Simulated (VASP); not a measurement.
# ScHg (Cmmm) in VASP: a series of runs

ScHg is run at these levels: PBEsol; tasks: single point.

All numbers are computed with VASP 6.6.1; they aren't measurements. Logs are shortened: lines on timing, memory, paths and dates and some standing lists are left out, and cuts for length are marked.

### Step 1. The cell of the first run

Symmetry: Cmmm, No. 65, orthorhombic system. Conventional cell: a = 4.872 Å, b = 4.971 Å, c = 3.480 Å, α = 90.00°, β = 90.00°, γ = 90.00°. Within 3.9 Å of Sc (site symmetry mmm) lie 8 Hg at 2.99 to 3.03 Å and 6 Sc at 3.48 Å. Within 3.9 Å of Hg (site symmetry mmm) lie 8 Sc at 2.99 to 3.03 Å and 6 Hg at 3.48 Å.

### Step 2. Single point, PBEsol (strain -0.0200 x Voigt [0, 0, 0, 0, 0, 1])

The input, INCAR:

```
SYSTEM = ScHg
  ALGO = Fast
  EDIFF = 1E-7
  ENCUT = 520
  GGA = PS
  ISIF = 2
  ISMEAR = 0
  LASPH = .True.
  LCHARG = .False.
  LREAL = .False.
  LWAVE = .False.
  NBANDS = 18
  NELM = 60
  PREC = Accurate
  SIGMA = 0.15
```

The input, KPOINTS:

```
k-points
0
Gamma
  14 14 14
  0 0 0
```

The input, POSCAR:

```
ScHg
1.0
    3.4800000000     -0.0348000000      0.0000000000
   -0.0348000000      3.4800000000      0.0000000000
    0.0000000000      0.0000000000      3.4800000000
Sc Hg
1 1
Direct
    0.5000000000      0.5000000000      0.5000000000
    0.0000000000      0.0000000000      0.0000000000
```

Potentials or basis: VASP PAW PBE potentials, release 64 (Sc_sv, Hg).

On the command line:

```sh
$ cat potpaw_PBE.64/Sc_sv/POTCAR potpaw_PBE.64/Hg/POTCAR > POTCAR
$ mpirun -np 1 vasp_std > vasp.out
```

OUTCAR:

```text
SYSTEM = ScHg
   EDIFF = 1E-7
   ENCUT = 520
   GGA = PS
   ISIF = 2
   ISMEAR = 0
   LASPH = .True.
   LREAL = .False.
   NELM = 60
   PREC = Accurate

 ion  position               nearest neighbor table
   1  0.500  0.500  0.500-   2 2.99   2 2.99   2 2.99   2 2.99   2 3.03   2 3.03   2 3.03   2 3.03

   2  0.000  0.000  0.000-   1 2.99   1 2.99   1 2.99   1 2.99   1 3.03   1 3.03   1 3.03   1 3.03

  LATTYP: Found a base centered orthorhombic cell.
 ALAT       =     4.8722485651
 B/A-ratio  =     1.0202020202
 C/A-ratio  =     0.7142492739

  Lattice vectors:

 A1 = (   3.4800000000,  -0.0348000000,   0.0000000000)
 A2 = (  -0.0348000000,   3.4800000000,   0.0000000000)
 A3 = (   0.0000000000,   0.0000000000,   3.4800000000)

Analysis of symmetry for initial positions (statically):
=====================================================================
 Subroutine PRICEL returns:
 Original cell was already a primitive cell.

 Routine SETGRP: Setting up the symmetry group for a
 base centered orthorhombic supercell.

 Subroutine GETGRP returns: Found  8 space group operations
 (whereof  8 operations were pure point group operations)
 out of a pool of  8 trial point group operations.

The static configuration has the point symmetry D_2h.

Analysis of symmetry for dynamics (positions and initial velocities):
=====================================================================
 Subroutine PRICEL returns:
 Original cell was already a primitive cell.

 Routine SETGRP: Setting up the symmetry group for a
 base centered orthorhombic supercell.

 Subroutine GETGRP returns: Found  8 space group operations
 (whereof  8 operations were pure point group operations)
 out of a pool of  8 trial point group operations.

The dynamic configuration has the point symmetry D_2h.

 Subroutine INISYM returns: Found  8 space group operations
 (whereof  8 operations are pure point group operations),
 and found     1 'primitive' translations

----------------------------------------------------------------------------------------

                                     Primitive cell

  volume of cell :      42.1400

  direct lattice vectors                    reciprocal lattice vectors
     3.480000000 -0.034800000  0.000000000     0.287385060  0.002873851  0.000000000
    -0.034800000  3.480000000  0.000000000     0.002873851  0.287385060  0.000000000
     0.000000000  0.000000000  3.480000000     0.000000000  0.000000000  0.287356322

  length of vectors
     3.480173996  3.480173996  3.480000000     0.287399429  0.287399429  0.287356322

  position of ions in fractional coordinates (direct lattice)
     0.500000000  0.500000000  0.500000000
     0.000000000  0.000000000  0.000000000

  ion indices of the primitive-cell ions
   primitive index   ion index
                 1           1
                 2           2

----------------------------------------------------------------------------------------

 KPOINTS: k-points

Automatic generation of k-mesh.
 Grid dimensions read from file:
 generate k-points for:   14   14   14

 Generating k-lattice:

  Cartesian coordinates                     Fractional coordinates (reciprocal lattice)
     0.020527504  0.000205275  0.000000000     0.071428571  0.000000000  0.000000000
     0.000205275  0.020527504  0.000000000     0.000000000  0.071428571  0.000000000
     0.000000000  0.000000000  0.020525452     0.000000000  0.000000000  0.071428571

  Length of vectors
     0.020528531  0.020528531  0.020525452

  Shift w.r.t. Gamma in fractional coordinates (k-lattice)
     0.000000000  0.000000000  0.000000000

 Subroutine IBZKPT returns following result:
 ===========================================

 Found    456 irreducible k-points:

 Following reciprocal coordinates:
            Coordinates               Weight
  0.000000  0.000000  0.000000      1.000000
  0.071429  0.000000  0.000000      4.000000
  0.142857  0.000000  0.000000      4.000000
  0.214286  0.000000  0.000000      4.000000
  0.285714  0.000000  0.000000      4.000000
  0.357143 -0.000000  0.000000      4.000000
[... 16 lines left out ...]
  0.214286  0.142857  0.000000      4.000000
  0.285714  0.142857  0.000000      4.000000
 [... further k-points ...]
   k-points           NKPTS =    456   k-points in BZ     NKDIM =    456   number of bands    NBANDS=     18
   number of dos      NEDOS =    301   number of ions     NIONS =      2
   total plane-waves  NPLWV =  21952
   dimension x,y,z NGX =    28 NGY =   28 NGZ =   28
   dimension x,y,z NGXF=    56 NGYF=   56 NGZF=   56
   ions per type =               1   1
   NGX,Y,Z   is equivalent  to a cutoff of  13.38, 13.38, 13.38 a.u.
   NGXF,Y,Z  is equivalent  to a cutoff of  26.75, 26.75, 26.75 a.u.
 SYSTEM =  ScHg
   PREC   = accura    normal or accurate (medium, high low for compatibility)
   ISTART =      0    job   : 0-new  1-cont  2-samecut
   ICHARG =      2    charge: 1-file 2-atom 10-const
   ISPIN  =      1    spin polarized calculation?
   LNONCOLLINEAR =      F non collinear calculations
   LSORBIT =      F    spin-orbit coupling
   LASPH  =      T    aspherical Exc in radial PAW
   ENCUT  =  520.0 eV  38.22 Ry    6.18 a.u.   6.47  6.47  6.47*2*pi/ulx,y,z
   NELM   =     60;   NELMIN=  2; NELMDL= -5     # of ELM steps
   EDIFF  = 0.1E-06   stopping-criterion for ELM
   LREAL  =      F    real-space projection
   EDIFFG = 0.1E-05   stopping-criterion for IOM
   NSW    =      0    number of steps for IOM
   IBRION =     -1    ionic relax: 0-MD 1-quasi-New 2-CG
   NFREE  =      0    steps in history (QN), initial steepest desc. (CG)
   ISIF   =      2    stress and relaxation
   ISYM   =      2    0-nonsym 1-usesym 2-fastsym
   POTIM  = 0.5000    time-step for ionic-motion
   TEBEG  =    0.0;   TEEND  =   0.0 temperature during run
   PSTRESS=    0.0 pullay stress
   NELECT =      23.0000    total number of electrons
   NUPDOWN=      -1.0000    fix difference up-down
   EMIN   =  10.00;   EMAX   =-10.00  energy-range for DOS
   EFERMI =   0.00;   METHOD = LEGACY
   ISMEAR =     0;   SIGMA  =   0.15  broadening in eV -4-tet -1-fermi 0-gaus
   EFERMI_NEDOS =   21; number of points for ismear=-14 and -15
   IALGO  =     68    algorithm
   IMIX   =      4    mixing-type and parameters
     AMIX     =   0.40;   BMIX     =  1.00
     AMIX_MAG =   1.60;   BMIX_MAG =  1.00
  volume/ion in A,a.u.               =      21.07       142.19
  Fermi-wavevector in a.u.,A,eV,Ry     =   1.337887  2.528239 24.353624  1.789941
  Thomas-Fermi vector in A             =   2.466400
   LORBIT       =      0    0 simple, 1 ext, 2 COOP (PROOUT), +10 PAW based schemes
   GGA     = PS    functional components
   LHFCALC =     F    Hartree Fock is set to
   AEXX    =    0.0000 exact exchange contribution
   IVDW    =     0    specifies the selected vdW correction
   LEPSILON=     F    determine dielectric tensor
   LRPA    =     F    only Hartree local field effects (RPA)
 non-spin polarized calculation
 RMM-DIIS sequential band-by-band and
 Gauss-broadening in eV      SIGMA  =   0.15
  energy-cutoff  :      520.00
  volume of cell :       42.14
 maximum number of plane-waves:      1165
 NGX is ok and might be reduce to    28
   NGX = 13   NGY = 13   NGZ = 13

 number of electron      22.9999997 magnetization

 Free energy of the ion-electron system (eV)
  ---------------------------------------------------
  ext. energy  EPLUGINS =         0.00000000
  ---------------------------------------------------
  free energy    TOTEN  =        -8.26362143 eV

  energy without entropy =       -8.23877866  energy(sigma->0) =       -8.25120005

 E-fermi :   4.4344     XC(G=0): -11.1780

 val. band max:        4.4327183348   @ k =   0.2857   0.0000   0.4286
 cond. band min:       4.4377375137   @ k =  -0.4286   0.2857   0.0714
 fundamental gap:      0.0050191790
 Fermi energy:         4.4344358520

 k-point     1 :       0.0000    0.0000    0.0000
  band No.  band energies     occupation
      1     -45.4475      2.00000
      2     -24.1095      2.00000
      3     -24.1065      2.00000
      4     -24.1049      2.00000
      5      -4.1996      2.00000
      6      -3.5675      2.00000
[... 10 lines left out ...]
     17       9.3846      0.00000
     18       9.4050      0.00000

 k-point     2 :       0.0714    0.0000    0.0000
  band No.  band energies     occupation
      1     -45.4470      2.00000
      2     -24.1142      2.00000
      3     -24.1061      2.00000
      4     -24.1061      2.00000
      5      -4.1255      2.00000
      6      -3.5578      2.00000
[... 10 lines left out ...]
     17       9.6349      0.00000
     18       9.6386      0.00000

 k-point     3 :       0.1429    0.0000    0.0000
  band No.  band energies     occupation
      1     -45.4456      2.00000
      2     -24.1315      2.00000
      3     -24.1054      2.00000
      4     -24.1049      2.00000
      5      -3.9224      2.00000
      6      -3.5313      2.00000
[... 10 lines left out ...]
     17      10.2559      0.00000
     18      10.2574      0.00000

 k-point     4 :       0.2143    0.0000    0.0000
  band No.  band energies     occupation
      1     -45.4437      2.00000
      2     -24.1570      2.00000
      3     -24.1039      2.00000
      4     -24.1033      2.00000
      5      -3.6768      2.00000
      6      -3.4925      2.00000
[... 375 lines left out ...]
      4     -24.1033      2.00000
      5      -3.6685      2.00000
      6      -3.4059      2.00000
[... 10 lines left out ...]
     17       8.8375      0.00000
     18      10.9058      0.00000

 k-point    23 :       0.2143    0.1429    0.0000
  band No.  band energies     occupation
      1     -45.4419      2.00000
      2     -24.1554      2.00000
      3     -24.1267      2.00000
      4     -24.1015      2.00000
      5      -3.5267      2.00000
      6      -3.3287      2.00000
[... 10 lines left out ...]
     17       9.4685      0.00000
     18      11.5752      0.00000

 k-point    24 :       0.2857    0.1429    0.0000
  band No.  band energies     occupation
      1     -45.4398      2.00000
      2     -24.1827      2.00000
      3     -24.1247      2.00000
      4     -24.0995      2.00000
      5      -3.4476      2.00000
      6      -3.2631      2.00000
[... 10 lines left out ...]
     17      10.1392      0.00000
     18      12.3894      0.00000

 [... further k-points ...]
[... 5 lines left out ...]
  --------------------------------------------------------------------------------------
  -------------------------------------------------------------------------------------
  Total       -0.1864936     -0.1864936     -0.1871003      0.2781048      0.0000000      0.0000000
  in kB       -7.0905561     -7.0905561     -7.1136233     10.5736466      0.0000000      0.0000000
  external PRESSURE =      -7.0982452 kB  Pullay stress =       0.0000000 kB

 VOLUME and BASIS-vectors are now :
 -----------------------------------------------------------------------------
  energy-cutoff  :      520.00
  volume of cell :       42.14
      direct lattice vectors                 reciprocal lattice vectors
     3.480000000 -0.034800000  0.000000000     0.287385060  0.002873851  0.000000000
    -0.034800000  3.480000000  0.000000000     0.002873851  0.287385060  0.000000000
     0.000000000  0.000000000  3.480000000     0.000000000  0.000000000  0.287356322

 POSITION                                       TOTAL-FORCE (eV/Angst)
 -----------------------------------------------------------------------------------
      1.72260      1.72260      1.74000         0.000000      0.000000      0.000000
      0.00000      0.00000      0.00000        -0.000000      0.000000      0.000000
 -----------------------------------------------------------------------------------
    total drift:                                0.000000      0.000000      0.000000

  FREE ENERGIE OF THE ION-ELECTRON SYSTEM (eV)
  ---------------------------------------------------
  free  energy   TOTEN  =        -8.2636214330 eV

  energy  without entropy=       -8.2387786594  energy(sigma->0) =       -8.25120005
```

Wall time 2.4 min (1 thread of Intel Xeon 6975P-C (Granite Rapids), shared host); peak memory 0.46 GiB.

Results:

```
Free energy            : -8.2636 eV
Pressure               : -0.7 GPa
Band gap on the k mesh : zero (an odd number of electrons rules out a gap without spin polarisation)
```

Levels at points of the mesh, in eV from the Fermi level:
| k point | band 9 | band 10 | band 11 | band 12 | band 13 | band 14 | band 15 | band 16 |
| --- | --- | --- | --- | --- | --- | --- | --- | --- |
| (0.00, 0.00, 0.00) | -7.16 | -7.13 | 0.32 | 0.32 | 2.46 | 2.47 | 2.49 | 4.94 |
| (0.50, 0.00, 0.00) | -7.07 | -5.07 | -3.89 | -0.02 | 0.80 | 0.80 | 2.26 | 3.16 |
| (0.50, 0.50, 0.00) | -6.66 | -4.08 | -1.11 | -0.89 | 0.58 | 2.04 | 2.09 | 2.95 |
| (0.00, 0.00, 0.50) | -7.07 | -5.07 | -3.89 | -0.02 | 0.75 | 0.85 | 2.26 | 3.16 |
| (0.50, 0.00, 0.50) | -6.66 | -4.08 | -1.00 | -1.00 | 0.58 | 2.06 | 2.06 | 2.95 |
| (0.50, 0.50, 0.50) | -6.64 | -1.83 | -1.79 | -1.75 | -0.89 | 3.01 | 3.01 | 5.32 |

Caveat: the cell differs from its parent crystal (strain -0.0200 x Voigt [0, 0, 0, 0, 0, 1]); the PAW data sets were made with another functional, which shifts forces and pressure a little; spin-orbit coupling is left out, which moves the levels of the heavy elements.

### Step 3. Single point, PBEsol (strain +0.0150 x Voigt [0, 0, 0, 0, 0, 1])

The input, INCAR:

```
SYSTEM = ScHg
PREC = Accurate ; ENCUT = 520
EDIFF = 1E-6 ; ISMEAR = 0
SIGMA = 0.15 ; LREAL = .False.
LASPH = .True. ; NELM = 60
ALGO = Fast ; ISIF = 2
LWAVE = .False. ; LCHARG = .True.
GGA = PS ; LELF = .True.
LVHAR = .True. ; NBANDS = 18
```

The input, KPOINTS:

```
regular mesh
0
Gamma
  14 14 14
  0 0 0
```

The input, POSCAR:

```
ScHg
1.0
    3.4800000000      0.0261000000      0.0000000000
    0.0261000000      3.4800000000      0.0000000000
    0.0000000000      0.0000000000      3.4800000000
Sc Hg
1 1
Direct
    0.5000000000      0.5000000000      0.5000000000
    0.0000000000      0.0000000000      0.0000000000
```

Potentials or basis: VASP PAW PBE potentials, release 64 (Sc_sv, Hg).

On the command line:

```sh
$ cat potpaw_PBE.64/Sc_sv/POTCAR potpaw_PBE.64/Hg/POTCAR > POTCAR
$ mpirun -np 1 vasp_std > vasp.out
```

Wall time 2.2 min (1 thread of Intel Xeon 6975P-C (Granite Rapids), shared host); peak memory 0.45 GiB.

It converged, with:

```yaml
Free_energy: -8.2648 eV
Pressure: -0.7 GPa
Band_gap_on_the_k_mesh: zero (an odd number of electrons rules out a gap without spin polarisation)
```

Stress tensor (GPa, compression positive):
```
-0.73 -0.79  0.00
-0.79 -0.73  0.00
 0.00  0.00 -0.73
```

Levels at points of the mesh, in eV from the Fermi level:
```
           k point  band 10  band 11  band 12  band 13  band 14  band 15
(0.00, 0.00, 0.00)    -7.14     0.32     0.32     2.46     2.47     2.48
(0.50, 0.00, 0.00)    -5.07    -3.89    -0.02     0.80     0.80     2.26
(0.50, 0.50, 0.00)    -4.08    -1.08    -0.92     0.58     2.04     2.08
(0.00, 0.00, 0.50)    -5.07    -3.89    -0.02     0.76     0.83     2.26
(0.50, 0.00, 0.50)    -4.08    -1.00    -1.00     0.58     2.06     2.06
(0.50, 0.50, 0.50)    -1.82    -1.79    -1.76    -0.89     3.01     3.01
```

Caveat: the cell differs from its parent crystal (strain +0.0150 x Voigt [0, 0, 0, 0, 0, 1]); the PAW data sets were made with another functional, which shifts forces and pressure a little; spin-orbit coupling is left out, which moves the levels of the heavy elements.
